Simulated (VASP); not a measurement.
# ZrPbO3 in VASP: further runs

Runs on ZrPbO3. Level: r2SCAN. Tasks: single point.

Everything below comes from runs of VASP 6.6.1. Logs are shortened: lines on timing, memory, paths and dates and some standing lists are left out, and cuts for length are marked.

### 1 The cell of the first run

Symmetry: P4/mmm, No. 123, tetragonal system. Conventional cell: a = 4.284 Å, b = 4.284 Å, c = 4.222 Å, α = 90.00°, β = 90.00°, γ = 90.00°. Within 2.8 Å of Zr (site symmetry 4/mmm) lie 6 O at 2.11 to 2.14 Å. Within 4.0 Å of Pb (site symmetry 4/mmm) lie 12 O at 3.01 to 3.03 Å and 8 Zr at 3.69 Å. Within 2.8 Å of O (site symmetry mmm) lie 2 Zr at 2.14 Å. O (site symmetry 4/mmm) has 2 Zr at 2.11 Å within 2.8 Å.

### 2 Single point, r2SCAN (strain +0.030 along x and y, +0.015 along z)

File POSCAR:

```
ZrPbO3
1.0
    4.2843367879      0.0000000000      0.0000000000
    0.0000000000      4.2843367879      0.0000000000
    0.0000000000      0.0000000000      4.2219435337
Zr Pb O
1 1 3
Direct
    0.0000000000      0.0000000000      0.0000000000
    0.5000000000      0.5000000000      0.5000000000
    0.5000000000      0.0000000000      0.0000000000
    0.0000000000      0.0000000000      0.5000000000
    0.0000000000      0.5000000000      0.0000000000
```

File INCAR.step1:

```
PREC = Accurate ; ENCUT = 520
ISMEAR = 0 ; SIGMA = 0.05
LREAL = False ; LASPH = True
NELM = 60 ; NBANDS = 30
GGA = PE ; ALGO = Normal
EDIFF = 1E-4 ; LWAVE = True
LCHARG = False
```

File INCAR.step2:

```
PREC = Accurate ; ENCUT = 520
EDIFF = 1E-6 ; ISMEAR = 0
SIGMA = 0.05 ; LREAL = False
LASPH = True ; NELM = 60
ALGO = Normal ; ISIF = 2
LWAVE = False ; LCHARG = True
METAGGA = R2SCAN ; LMIXTAU = True
LELF = True ; LVHAR = True
NBANDS = 30 ; ISTART = 1
```

File KPOINTS:

```
regular mesh
0
Gamma
  6 6 6
```

Potentials or basis: VASP PAW PBE potentials, release 64 (Zr_sv, Pb_d, O).

Launch:

```sh
cat potpaw_PBE.64/Zr_sv/POTCAR potpaw_PBE.64/Pb_d/POTCAR potpaw_PBE.64/O/POTCAR > POTCAR
cp INCAR.step1 INCAR
mpirun -np 1 vasp_std > vasp.out
cp INCAR.step2 INCAR
mpirun -np 1 vasp_std > vasp.out
```

OUTCAR:

```text
PREC = Accurate
   ENCUT = 520
   EDIFF = 1E-6
   ISMEAR = 0
   LREAL = False
   LASPH = True
   NELM = 60
   ISIF = 2
   METAGGA = R2SCAN
   ISTART = 1

 ion  position               nearest neighbor table
   1  0.000  0.000  0.000-   4 2.11   4 2.11   5 2.14   3 2.14   5 2.14   3 2.14   2 3.69   2 3.69
                             2 3.69   2 3.69   2 3.69   2 3.69   2 3.69   2 3.69
   2  0.500  0.500  0.500-   3 3.01   5 3.01   3 3.01   5 3.01   3 3.01   3 3.01   5 3.01   5 3.01
                             4 3.03   4 3.03   4 3.03   4 3.03   1 3.69   1 3.69   1 3.69   1 3.69
   3  0.500  0.000  0.000-   1 2.14   1 2.14   2 3.01   2 3.01   2 3.01   2 3.01
   4  0.000  0.000  0.500-   1 2.11   1 2.11   2 3.03   2 3.03   2 3.03   2 3.03
   5  0.000  0.500  0.000-   1 2.14   1 2.14   2 3.01   2 3.01   2 3.01   2 3.01

  LATTYP: Found a simple tetragonal cell.
 ALAT       =     4.2843367879
 C/A-ratio  =     0.9854368932

  Lattice vectors:

 A1 = (   4.2843367879,   0.0000000000,   0.0000000000)
 A2 = (   0.0000000000,   4.2843367879,   0.0000000000)
 A3 = (   0.0000000000,   0.0000000000,   4.2219435337)

Analysis of symmetry for initial positions (statically):
=====================================================================
 Subroutine PRICEL returns:
 Original cell was already a primitive cell.

 Routine SETGRP: Setting up the symmetry group for a
 simple tetragonal supercell.

 Subroutine GETGRP returns: Found 16 space group operations
 (whereof 16 operations were pure point group operations)
 out of a pool of 16 trial point group operations.

The static configuration has the point symmetry D_4h.

Analysis of symmetry for dynamics (positions and initial velocities):
=====================================================================
 Subroutine PRICEL returns:
 Original cell was already a primitive cell.

 Routine SETGRP: Setting up the symmetry group for a
 simple tetragonal supercell.

 Subroutine GETGRP returns: Found 16 space group operations
 (whereof 16 operations were pure point group operations)
 out of a pool of 16 trial point group operations.

The dynamic configuration has the point symmetry D_4h.

 Subroutine INISYM returns: Found 16 space group operations
 (whereof 16 operations are pure point group operations),
 and found     1 'primitive' translations

----------------------------------------------------------------------------------------

                                     Primitive cell

  volume of cell :      77.4961

  direct lattice vectors                    reciprocal lattice vectors
     4.284336788  0.000000000  0.000000000     0.233408355  0.000000000  0.000000000
     0.000000000  4.284336788  0.000000000     0.000000000  0.233408355  0.000000000
     0.000000000  0.000000000  4.221943534     0.000000000  0.000000000  0.236857739

  length of vectors
     4.284336788  4.284336788  4.221943534     0.233408355  0.233408355  0.236857739

  position of ions in fractional coordinates (direct lattice)
     0.000000000  0.000000000  0.000000000
     0.500000000  0.500000000  0.500000000
     0.500000000  0.000000000  0.000000000
     0.000000000  0.000000000  0.500000000
     0.000000000  0.500000000  0.000000000

  ion indices of the primitive-cell ions
   primitive index   ion index
                 1           1
                 2           2
                 3           3
                 4           4
                 5           5

----------------------------------------------------------------------------------------

 KPOINTS: regular mesh

Automatic generation of k-mesh.
 Grid dimensions read from file:
 generate k-points for:    6    6    6

 Generating k-lattice:

  Cartesian coordinates                     Fractional coordinates (reciprocal lattice)
     0.038901392  0.000000000  0.000000000     0.166666667  0.000000000  0.000000000
     0.000000000  0.038901392  0.000000000     0.000000000  0.166666667  0.000000000
     0.000000000  0.000000000  0.039476290     0.000000000  0.000000000  0.166666667

  Length of vectors
     0.038901392  0.038901392  0.039476290

  Shift w.r.t. Gamma in fractional coordinates (k-lattice)
     0.000000000  0.000000000  0.000000000

 Subroutine IBZKPT returns following result:
 ===========================================

 Found     40 irreducible k-points:

 Following reciprocal coordinates:
            Coordinates               Weight
  0.000000  0.000000  0.000000      1.000000
  0.166667  0.000000  0.000000      4.000000
  0.333333  0.000000  0.000000      4.000000
  0.500000  0.000000  0.000000      2.000000
  0.166667  0.166667  0.000000      4.000000
  0.333333  0.166667  0.000000      8.000000
[... 16 lines left out ...]
  0.333333  0.000000  0.333333      8.000000
  0.500000  0.000000  0.333333      4.000000
 [... further k-points ...]
   k-points           NKPTS =     40   k-points in BZ     NKDIM =     40   number of bands    NBANDS=     30
   number of dos      NEDOS =    301   number of ions     NIONS =      5
   total plane-waves  NPLWV =  32768
   dimension x,y,z NGX =    32 NGY =   32 NGZ =   32
   dimension x,y,z NGXF=    64 NGYF=   64 NGZF=   64
   ions per type =               1   1   3
   NGX,Y,Z   is equivalent  to a cutoff of  12.42, 12.42, 12.60 a.u.
   NGXF,Y,Z  is equivalent  to a cutoff of  24.83, 24.83, 25.20 a.u.
 SYSTEM =  unknown system
   PREC   = accura    normal or accurate (medium, high low for compatibility)
   ISTART =      1    job   : 0-new  1-cont  2-samecut
   ICHARG =      0    charge: 1-file 2-atom 10-const
   ISPIN  =      1    spin polarized calculation?
   LNONCOLLINEAR =      F non collinear calculations
   LSORBIT =      F    spin-orbit coupling
   LASPH  =      T    aspherical Exc in radial PAW
   ENCUT  =  520.0 eV  38.22 Ry    6.18 a.u.   7.97  7.97  7.85*2*pi/ulx,y,z
   NELM   =     60;   NELMIN=  2; NELMDL=  0     # of ELM steps
   EDIFF  = 0.1E-05   stopping-criterion for ELM
   LREAL  =      F    real-space projection
   EDIFFG = 0.1E-04   stopping-criterion for IOM
   NSW    =      0    number of steps for IOM
   IBRION =     -1    ionic relax: 0-MD 1-quasi-New 2-CG
   NFREE  =      0    steps in history (QN), initial steepest desc. (CG)
   ISIF   =      2    stress and relaxation
   ISYM   =      2    0-nonsym 1-usesym 2-fastsym
   POTIM  = 0.5000    time-step for ionic-motion
   TEBEG  =    0.0;   TEEND  =   0.0 temperature during run
   PSTRESS=    0.0 pullay stress
   NELECT =      44.0000    total number of electrons
   NUPDOWN=      -1.0000    fix difference up-down
   EMIN   =  10.00;   EMAX   =-10.00  energy-range for DOS
   EFERMI =   0.00;   METHOD = LEGACY
   ISMEAR =     0;   SIGMA  =   0.05  broadening in eV -4-tet -1-fermi 0-gaus
   EFERMI_NEDOS =   21; number of points for ismear=-14 and -15
   IALGO  =     38    algorithm
   IMIX   =      4    mixing-type and parameters
     AMIX     =   0.40;   BMIX     =  1.00
     AMIX_MAG =   1.60;   BMIX_MAG =  1.00
  volume/ion in A,a.u.               =      15.50       104.59
  Fermi-wavevector in a.u.,A,eV,Ry     =   1.355603  2.561718 25.002875  1.837659
  Thomas-Fermi vector in A             =   2.482677
   LORBIT       =      0    0 simple, 1 ext, 2 COOP (PROOUT), +10 PAW based schemes
   METAGGA = R2SCAN    functional components
   LHFCALC =     F    Hartree Fock is set to
   AEXX    =    0.0000 exact exchange contribution
   IVDW    =     0    specifies the selected vdW correction
   LEPSILON=     F    determine dielectric tensor
   LRPA    =     F    only Hartree local field effects (RPA)
 non-spin polarized calculation
 Gauss-broadening in eV      SIGMA  =   0.05
  energy-cutoff  :      520.00
  volume of cell :       77.50
 maximum number of plane-waves:      2112
 NGX is ok and might be reduce to    32
   NGX = 15   NGY = 15   NGZ = 15

 number of electron      43.9999990 magnetization

 Free energy of the ion-electron system (eV)
  ---------------------------------------------------
  ext. energy  EPLUGINS =         0.00000000
  ---------------------------------------------------
  free energy    TOTEN  =      -110.17079328 eV

  energy without entropy =     -110.17079328  energy(sigma->0) =     -110.17079328

 E-fermi :   4.7437     XC(G=0): -11.1735

 val. band max:        4.4712469205   @ k =   0.5000   0.0000   0.5000
 cond. band min:       7.0065792185   @ k =   0.0000   0.0000   0.5000
 fundamental gap:      2.5353322980
 Fermi energy:         4.7437324504

 k-point     1 :       0.0000    0.0000    0.0000
  band No.  band energies     occupation
      1     -44.4670      2.00000
      2     -21.8344      2.00000
      3     -21.8213      2.00000
      4     -21.8213      2.00000
      5     -13.0593      2.00000
      6     -12.7071      2.00000
[... 22 lines left out ...]
     29      11.6352      0.00000
     30      11.8254      0.00000

 k-point     2 :       0.1667    0.0000    0.0000
  band No.  band energies     occupation
      1     -44.4663      2.00000
      2     -21.8752      2.00000
      3     -21.8333      2.00000
      4     -21.8203      2.00000
      5     -12.9838      2.00000
      6     -12.6693      2.00000
[... 22 lines left out ...]
     29      11.7944      0.00000
     30      12.5226      0.00000

 k-point     3 :       0.3333    0.0000    0.0000
  band No.  band energies     occupation
      1     -44.4650      2.00000
      2     -21.9792      2.00000
      3     -21.8312      2.00000
      4     -21.8181      2.00000
      5     -12.8910      2.00000
      6     -12.6012      2.00000
[... 22 lines left out ...]
     29      11.8399      0.00000
     30      13.7528      0.00000

 k-point     4 :       0.5000    0.0000    0.0000
  band No.  band energies     occupation
      1     -44.4644      2.00000
      2     -22.0294      2.00000
      3     -21.8302      2.00000
      4     -21.8171      2.00000
      5     -12.8569      2.00000
      6     -12.5608      2.00000
[... 616 lines left out ...]
     29      12.1935      0.00000
     30      14.2220      0.00000

 k-point    23 :       0.3333    0.0000    0.3333
  band No.  band energies     occupation
      1     -44.4626      2.00000
      2     -22.0174      2.00000
      3     -21.9740      2.00000
      4     -21.8140      2.00000
      5     -12.7919      2.00000
      6     -12.1602      2.00000
[... 22 lines left out ...]
     29      12.5601      0.00000
     30      15.2926      0.00000

 k-point    24 :       0.5000    0.0000    0.3333
  band No.  band energies     occupation
      1     -44.4620      2.00000
      2     -22.0239      2.00000
      3     -22.0159      2.00000
      4     -21.8129      2.00000
      5     -12.8088      2.00000
      6     -12.0971      2.00000
[... 22 lines left out ...]
     29      12.5808      0.00000
     30      15.8492      0.00000

 [... further k-points ...]

------------------------ aborting loop because EDIFF is reached ----------------------------------------

  FORCE on cell =-STRESS in cart. coord.  units (eV):
  Direction    XX          YY          ZZ          XY          YZ          ZX
  --------------------------------------------------------------------------------------
  -------------------------------------------------------------------------------------
  Total       -5.4991631     -5.4991631     -4.3016285      0.0000000      0.0000000     -0.0000000
  in kB     -113.6913851   -113.6913851    -88.9331866      0.0000000      0.0000000     -0.0000000
  external PRESSURE =    -105.4386523 kB  Pullay stress =       0.0000000 kB

 VOLUME and BASIS-vectors are now :
 -----------------------------------------------------------------------------
  energy-cutoff  :      520.00
  volume of cell :       77.50
      direct lattice vectors                 reciprocal lattice vectors
     4.284336788  0.000000000  0.000000000     0.233408355  0.000000000  0.000000000
     0.000000000  4.284336788  0.000000000     0.000000000  0.233408355  0.000000000
     0.000000000  0.000000000  4.221943534     0.000000000  0.000000000  0.236857739

 POSITION                                       TOTAL-FORCE (eV/Angst)
 -----------------------------------------------------------------------------------
      0.00000      0.00000      0.00000         0.000000      0.000000      0.000000
      2.14217      2.14217      2.11097         0.000000      0.000000      0.000000
      2.14217      0.00000      0.00000         0.000000      0.000000      0.000000
      0.00000      0.00000      2.11097         0.000000      0.000000      0.000000
      0.00000      2.14217      0.00000         0.000000      0.000000      0.000000
 -----------------------------------------------------------------------------------
    total drift:                                0.000000      0.000000     -0.000000

  FREE ENERGIE OF THE ION-ELECTRON SYSTEM (eV)
  ---------------------------------------------------
  free  energy   TOTEN  =      -110.1707932806 eV

  energy  without entropy=     -110.1707932806  energy(sigma->0) =     -110.17079328
```

Wall time 5 min (1 thread of Intel Xeon 8259CL, shared host); peak memory 0.25 GiB.

Results:

* Free energy: -110.1708 eV
* Pressure: -10.5 GPa
* Band gap on the k mesh: 2.54 eV (least direct gap 2.73 eV)

Levels at points of the mesh, in eV from the valence-band top:
| k point | band 19 | band 20 | band 21 | band 22 | band 23 | band 24 | band 25 | band 26 |
| --- | --- | --- | --- | --- | --- | --- | --- | --- |
| (0.00, 0.00, 0.00) | -0.90 | -0.57 | -0.57 | -0.54 | 3.94 | 3.98 | 3.98 | 6.32 |
| (0.50, 0.00, 0.00) | -1.16 | -0.57 | -0.54 | -0.25 | 2.62 | 4.02 | 5.11 | 5.17 |
| (0.50, 0.50, 0.00) | -1.82 | -1.62 | -0.98 | -0.03 | 4.44 | 4.44 | 4.58 | 5.84 |
| (0.00, 0.00, 0.50) | -1.14 | -0.57 | -0.57 | -0.19 | 2.54 | 3.99 | 5.14 | 5.14 |
| (0.50, 0.00, 0.50) | -1.85 | -1.77 | -1.04 | 0.00 | 4.46 | 4.48 | 4.55 | 5.83 |
| (0.50, 0.50, 0.50) | -3.50 | -0.05 | -0.02 | -0.02 | 5.63 | 5.65 | 5.65 | 6.99 |

Caveat: the cell differs from its parent crystal (strain +0.030 along x and y, +0.015 along z); the cell stands under tension; the PAW data sets were made with another functional, which shifts forces and pressure a little; spin-orbit coupling is left out, which moves the levels of the heavy elements. A k mesh can miss the band edges.

[end of part 1 of 2]
